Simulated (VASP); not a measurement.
# Sn3Bi (Fm-3m) in VASP: single point with PBEsol

Aim: the single point of Sn3Bi with PBEsol.

Everything below comes from runs of VASP 6.6.1. Logs are shortened: lines on timing, memory, paths and dates and some standing lists are left out, and cuts for length are marked.

## Step 1: The cell of the first run

It takes space group Fm-3m (No. 225, cubic). The conventional cell has a = 7.594 Å, b = 7.594 Å, c = 7.594 Å, α = 90.00°, β = 90.00°, γ = 90.00°. Within 4.3 Å of Sn (site symmetry m-3m) lie 8 Sn at 3.29 Å and 6 Bi at 3.80 Å. Within 4.3 Å of Sn (site symmetry -43m) lie 10 Sn at 3.29 to 3.80 Å and 4 Bi at 3.29 Å. Within 4.3 Å of Bi (site symmetry m-3m) lie 14 Sn at 3.29 to 3.80 Å.

## Step 2: Single point, PBEsol

Input file INCAR:

```
ALGO = Fast
EDIFF = 1E-7
ENCUT = 520
GGA = PS
ISIF = 2
ISMEAR = 0
LASPH = True
LCHARG = True
LELF = True
LREAL = False
LVHAR = True
LWAVE = False
NBANDS = 36
NELM = 80
PREC = Accurate
SIGMA = 0.1
```

Input file KPOINTS:

```
k-points
0
Gamma
  10 10 10
```

Input file POSCAR:

```
Sn3Bi
1.0
    0.0000000000      3.7972355107      3.7972355107
    3.7972355107      0.0000000000      3.7972355107
    3.7972355107      3.7972355107      0.0000000000
Sn Bi
3 1
Direct
    0.0000000000      0.0000000000      0.0000000000
    0.2500000000      0.2500000000      0.2500000000
    0.7500000000      0.7500000000      0.7500000000
    0.5000000000      0.5000000000      0.5000000000
```

Potentials or basis: VASP PAW PBE potentials, release 64 (Sn_d, Bi_d).

Started as:

```bash
> cat potpaw_PBE.64/Sn_d/POTCAR potpaw_PBE.64/Bi_d/POTCAR > POTCAR
> mpirun -np 1 vasp_std > vasp.out
```

OUTCAR:

```text
EDIFF = 1E-7
   ENCUT = 520
   GGA = PS
   ISIF = 2
   ISMEAR = 0
   LASPH = True
   LREAL = False
   NELM = 80
   PREC = Accurate

 ion  position               nearest neighbor table
   1  0.000  0.000  0.000-   3 3.29   3 3.29   3 3.29   2 3.29   3 3.29   2 3.29   2 3.29   2 3.29
                             4 3.80   4 3.80   4 3.80   4 3.80   4 3.80   4 3.80
   2  0.250  0.250  0.250-   1 3.29   1 3.29   1 3.29   1 3.29   4 3.29   4 3.29   4 3.29   4 3.29

   3  0.750  0.750  0.750-   4 3.29   4 3.29   4 3.29   1 3.29   4 3.29   1 3.29   1 3.29   1 3.29

   4  0.500  0.500  0.500-   2 3.29   2 3.29   2 3.29   2 3.29   3 3.29   3 3.29   3 3.29   3 3.29
                             1 3.80   1 3.80   1 3.80   1 3.80   1 3.80   1 3.80

  LATTYP: Found a face centered cubic cell.
 ALAT       =     7.5944710214

  Lattice vectors:

 A1 = (   0.0000000000,   3.7972355107,   3.7972355107)
 A2 = (   3.7972355107,   0.0000000000,   3.7972355107)
 A3 = (   3.7972355107,   3.7972355107,   0.0000000000)

Analysis of symmetry for initial positions (statically):
=====================================================================
 Subroutine PRICEL returns:
 Original cell was already a primitive cell.

 Routine SETGRP: Setting up the symmetry group for a
 face centered cubic supercell.

 Subroutine GETGRP returns: Found 48 space group operations
 (whereof 48 operations were pure point group operations)
 out of a pool of 48 trial point group operations.

The static configuration has the point symmetry O_h .

Analysis of symmetry for dynamics (positions and initial velocities):
=====================================================================
 Subroutine PRICEL returns:
 Original cell was already a primitive cell.

 Routine SETGRP: Setting up the symmetry group for a
 face centered cubic supercell.

 Subroutine GETGRP returns: Found 48 space group operations
 (whereof 48 operations were pure point group operations)
 out of a pool of 48 trial point group operations.

The dynamic configuration has the point symmetry O_h .

 Subroutine INISYM returns: Found 48 space group operations
 (whereof 48 operations are pure point group operations),
 and found     1 'primitive' translations

----------------------------------------------------------------------------------------

                                     Primitive cell

  volume of cell :     109.5047

  direct lattice vectors                    reciprocal lattice vectors
     0.000000000  3.797235511  3.797235511    -0.131674740  0.131674740  0.131674740
     3.797235511  0.000000000  3.797235511     0.131674740 -0.131674740  0.131674740
     3.797235511  3.797235511  0.000000000     0.131674740  0.131674740 -0.131674740

  length of vectors
     5.370101959  5.370101959  5.370101959     0.228067340  0.228067340  0.228067340

  position of ions in fractional coordinates (direct lattice)
     0.000000000  0.000000000  0.000000000
     0.250000000  0.250000000  0.250000000
     0.750000000  0.750000000  0.750000000
     0.500000000  0.500000000  0.500000000

  ion indices of the primitive-cell ions
   primitive index   ion index
                 1           1
                 2           2
                 3           3
                 4           4

----------------------------------------------------------------------------------------

 KPOINTS: k-points

Automatic generation of k-mesh.
 Grid dimensions read from file:
 generate k-points for:   10   10   10

 Generating k-lattice:

  Cartesian coordinates                     Fractional coordinates (reciprocal lattice)
    -0.013167474  0.013167474  0.013167474     0.100000000  0.000000000  0.000000000
     0.013167474 -0.013167474  0.013167474     0.000000000  0.100000000  0.000000000
     0.013167474  0.013167474 -0.013167474     0.000000000  0.000000000  0.100000000

  Length of vectors
     0.022806734  0.022806734  0.022806734

  Shift w.r.t. Gamma in fractional coordinates (k-lattice)
     0.000000000  0.000000000  0.000000000

 Subroutine IBZKPT returns following result:
 ===========================================

 Found     47 irreducible k-points:

 Following reciprocal coordinates:
            Coordinates               Weight
  0.000000  0.000000  0.000000      1.000000
  0.100000  0.000000  0.000000      8.000000
  0.200000  0.000000  0.000000      8.000000
  0.300000  0.000000  0.000000      8.000000
  0.400000  0.000000  0.000000      8.000000
  0.500000  0.000000  0.000000      4.000000
[... 16 lines left out ...]
  0.300000  0.300000  0.000000      6.000000
  0.400000  0.300000  0.000000     24.000000
 [... further k-points ...]
   k-points           NKPTS =     47   k-points in BZ     NKDIM =     47   number of bands    NBANDS=     36
   number of dos      NEDOS =    301   number of ions     NIONS =      4
   total plane-waves  NPLWV =  64000
   dimension x,y,z NGX =    40 NGY =   40 NGZ =   40
   dimension x,y,z NGXF=    80 NGYF=   80 NGZF=   80
   ions per type =               3   1
   NGX,Y,Z   is equivalent  to a cutoff of  12.38, 12.38, 12.38 a.u.
   NGXF,Y,Z  is equivalent  to a cutoff of  24.77, 24.77, 24.77 a.u.
 SYSTEM =  unknown system
   PREC   = accura    normal or accurate (medium, high low for compatibility)
   ISTART =      0    job   : 0-new  1-cont  2-samecut
   ICHARG =      2    charge: 1-file 2-atom 10-const
   ISPIN  =      1    spin polarized calculation?
   LNONCOLLINEAR =      F non collinear calculations
   LSORBIT =      F    spin-orbit coupling
   LASPH  =      T    aspherical Exc in radial PAW
   ENCUT  =  520.0 eV  38.22 Ry    6.18 a.u.   9.98  9.98  9.98*2*pi/ulx,y,z
   NELM   =     80;   NELMIN=  2; NELMDL= -5     # of ELM steps
   EDIFF  = 0.1E-06   stopping-criterion for ELM
   LREAL  =      F    real-space projection
   EDIFFG = 0.1E-05   stopping-criterion for IOM
   NSW    =      0    number of steps for IOM
   IBRION =     -1    ionic relax: 0-MD 1-quasi-New 2-CG
   NFREE  =      0    steps in history (QN), initial steepest desc. (CG)
   ISIF   =      2    stress and relaxation
   ISYM   =      2    0-nonsym 1-usesym 2-fastsym
   POTIM  = 0.5000    time-step for ionic-motion
   TEBEG  =    0.0;   TEEND  =   0.0 temperature during run
   PSTRESS=    0.0 pullay stress
   NELECT =      57.0000    total number of electrons
   NUPDOWN=      -1.0000    fix difference up-down
   EMIN   =  10.00;   EMAX   =-10.00  energy-range for DOS
   EFERMI =   0.00;   METHOD = LEGACY
   ISMEAR =     0;   SIGMA  =   0.10  broadening in eV -4-tet -1-fermi 0-gaus
   EFERMI_NEDOS =   21; number of points for ismear=-14 and -15
   IALGO  =     68    algorithm
   IMIX   =      4    mixing-type and parameters
     AMIX     =   0.40;   BMIX     =  1.00
     AMIX_MAG =   1.60;   BMIX_MAG =  1.00
  volume/ion in A,a.u.               =      27.38       184.74
  Fermi-wavevector in a.u.,A,eV,Ry     =   1.316908  2.488596 23.595875  1.734248
  Thomas-Fermi vector in A             =   2.446987
   LORBIT       =      0    0 simple, 1 ext, 2 COOP (PROOUT), +10 PAW based schemes
   GGA     = PS    functional components
   LHFCALC =     F    Hartree Fock is set to
   AEXX    =    0.0000 exact exchange contribution
   IVDW    =     0    specifies the selected vdW correction
   LEPSILON=     F    determine dielectric tensor
   LRPA    =     F    only Hartree local field effects (RPA)
 non-spin polarized calculation
 RMM-DIIS sequential band-by-band and
 Gauss-broadening in eV      SIGMA  =   0.10
  energy-cutoff  :      520.00
  volume of cell :      109.50
 maximum number of plane-waves:      2964
   NGX = 19   NGY = 19   NGZ = 19

 number of electron      56.9999977 magnetization

 Free energy of the ion-electron system (eV)
  ---------------------------------------------------
  ext. energy  EPLUGINS =         0.00000000
  ---------------------------------------------------
  free energy    TOTEN  =       -16.89267877 eV

  energy without entropy =      -16.88546516  energy(sigma->0) =      -16.88907197

 E-fermi :   8.2277     XC(G=0): -10.6208

 val. band max:        8.1846274769   @ k =  -0.4000   0.2000   0.0000
 cond. band min:       8.2713126792   @ k =  -0.3000   0.3000   0.1000
 fundamental gap:      0.0866852023
 Fermi energy:         8.2277489502

 k-point     1 :       0.0000    0.0000    0.0000
  band No.  band energies     occupation
      1     -14.6326      2.00000
      2     -14.6326      2.00000
      3     -14.6326      2.00000
      4     -14.6179      2.00000
      5     -14.6179      2.00000
      6     -13.1994      2.00000
[... 28 lines left out ...]
     35      11.9713      0.00000
     36      15.6964      0.00000

 k-point     2 :       0.1000    0.0000    0.0000
  band No.  band energies     occupation
      1     -14.6327      2.00000
      2     -14.6327      2.00000
      3     -14.6326      2.00000
      4     -14.6177      2.00000
      5     -14.6177      2.00000
      6     -13.1974      2.00000
[... 28 lines left out ...]
     35      12.2875      0.00000
     36      14.9355      0.00000

 k-point     3 :       0.2000    0.0000    0.0000
  band No.  band energies     occupation
      1     -14.6329      2.00000
      2     -14.6329      2.00000
      3     -14.6324      2.00000
      4     -14.6170      2.00000
      5     -14.6170      2.00000
      6     -13.2008      2.00000
[... 28 lines left out ...]
     35      13.1185      0.00000
     36      13.3620      0.00000
[... 742 lines left out ...]
 k-point    23 :       0.3000    0.3000    0.0000
  band No.  band energies     occupation
      1     -14.6332      2.00000
      2     -14.6332      2.00000
      3     -14.6321      2.00000
      4     -14.6165      2.00000
      5     -14.6155      2.00000
      6     -13.2141      2.00000
[... 28 lines left out ...]
     35      12.7463      0.00000
     36      12.8687      0.00000

 k-point    24 :       0.4000    0.3000    0.0000
  band No.  band energies     occupation
      1     -14.6333      2.00000
      2     -14.6333      2.00000
      3     -14.6321      2.00000
      4     -14.6164      2.00000
      5     -14.6150      2.00000
      6     -13.2148      2.00000
[... 28 lines left out ...]
     35      12.0467      0.00000
     36      12.9225      0.00000

 [... further k-points ...]

------------------------ aborting loop because EDIFF is reached ----------------------------------------

  FORCE on cell =-STRESS in cart. coord.  units (eV):
  Direction    XX          YY          ZZ          XY          YZ          ZX
  --------------------------------------------------------------------------------------
  -------------------------------------------------------------------------------------
  Total       -0.0450493     -0.0450493     -0.0450493     -0.0000000     -0.0000000      0.0000000
  in kB       -0.6591229     -0.6591229     -0.6591229     -0.0000000     -0.0000000      0.0000000
  external PRESSURE =      -0.6591229 kB  Pullay stress =       0.0000000 kB

 VOLUME and BASIS-vectors are now :
 -----------------------------------------------------------------------------
  energy-cutoff  :      520.00
  volume of cell :      109.50
      direct lattice vectors                 reciprocal lattice vectors
     0.000000000  3.797235511  3.797235511    -0.131674740  0.131674740  0.131674740
     3.797235511  0.000000000  3.797235511     0.131674740 -0.131674740  0.131674740
     3.797235511  3.797235511  0.000000000     0.131674740  0.131674740 -0.131674740

 POSITION                                       TOTAL-FORCE (eV/Angst)
 -----------------------------------------------------------------------------------
      0.00000      0.00000      0.00000         0.000000     -0.000000      0.000000
      1.89862      1.89862      1.89862        -0.000000     -0.000000     -0.000000
      5.69585      5.69585      5.69585         0.000000      0.000000      0.000000
      3.79724      3.79724      3.79724         0.000000     -0.000000      0.000000
 -----------------------------------------------------------------------------------
    total drift:                               -0.000000      0.000000      0.000000

  FREE ENERGIE OF THE ION-ELECTRON SYSTEM (eV)
  ---------------------------------------------------
  free  energy   TOTEN  =       -16.8926787713 eV

  energy  without entropy=      -16.8854651594  energy(sigma->0) =      -16.88907197
```

Run time: 3.3 min. Hardware: 1 thread of AMD EPYC 7R13 (Zen 3), shared host; peak memory 0.3 GiB.

Results:

```yaml
Free_energy: -16.8927 eV
Pressure: -0.1 GPa
Band_gap_on_the_k_mesh: zero (an odd number of electrons rules out a gap without spin polarisation)
```

Caveat: the PAW data sets were made with another functional, which shifts forces and pressure a little; spin-orbit coupling is left out, which moves the levels of the heavy elements.
